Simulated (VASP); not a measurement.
Write the native input for VASP 6.6.1 that does the following.

* Task: single point
* Functional: PBE
* Potentials or basis: VASP PAW PBE potentials, release 64 (Be, B)
* Cutoff: 520 eV
* k mesh: 3 × 3 × 3
* Occupations: methfessel-paxton, width 0.15 eV
* Spin: no spin polarisation
* Dipole correction: no
* Further INCAR settings: LREAL = Auto; ALGO = Normal; EDIFF = 1e-06; NBANDS = 44

The structure of Be15B8 (a cell with a defect) lies in POSCAR:

```
Be15B8
1.0
    0.0000000000      4.6920320000      4.6920320000
    4.6920320000      0.0000000000      4.6920320000
    4.6920320000      4.6920320000      0.0000000000
Be B
15 8
Direct
    0.1250528556      0.1230462623      0.1265707480
    0.3760045754      0.3720877223      0.3775222548
    0.1250255753      0.1230731163      0.6249433081
    0.3760249291      0.3720767463      0.8739614308
    0.1242335943      0.6239173134      0.1257480767
    0.3742195279      0.8738753274      0.3757670451
    0.3759898696      0.8756330946      0.8739913752
    0.6234371377      0.1230351796      0.1265549766
    0.8724578178      0.3720773857      0.3775357883
    0.6242366847      0.1238585969      0.6257409370
    1.1250769389      0.6247043925      0.6249064371
    0.6233773555      0.6247111060      0.1266224314
    0.8724752943      0.8756372506      0.3774987042
    0.6234152921      0.6246784975      0.6249240201
    0.8724724171      0.8756377834      0.8739856207
    0.0031754899     -0.0129691144      0.0046955136
   -0.0010925970     -0.0010322820      0.5008611408
    0.0032058605      0.5028147719      0.0047214085
    0.0031749570      0.5028137063      0.4888915932
    0.4993470846     -0.0010403808      0.0004265742
    0.4993362151     -0.0010310032      0.5008532551
    0.4873820127      0.5028049681      0.0046922101
    0.4993431417      0.4985260118      0.5008559191
```

One way to write it, as run:

INCAR

```
PREC = Accurate
ENCUT = 520
EDIFF = 1E-6
ISMEAR = 1
SIGMA = 0.15
LREAL = Auto
LASPH = True
NELM = 100
ALGO = Normal
ISIF = 2
LWAVE = False
LCHARG = False
GGA = PE
NBANDS = 44
```

KPOINTS

```
Automatic mesh
0
Gamma
  3 3 3
```

Potentials or basis: VASP PAW PBE potentials, release 64 (Be, B).

The run is started by

```console
$ cat potpaw_PBE.64/Be/POTCAR potpaw_PBE.64/B/POTCAR > POTCAR
$ mpirun -np 1 vasp_std > vasp.out
```

Results of the run:

The pressure is -9.9 GPa and the largest force is 0.019 eV/Å. The band gap on the k mesh is none (metal or under the smearing width).

Caveat: the k mesh is coarse (spacing up to 0.39 Å⁻¹), so the values aren't converged.

It took 5.3 min on 1 thread of Intel(R) Xeon(R) Platinum 8559C (Emerald Rapids), with other jobs on the host, peak memory 0.36 GiB.
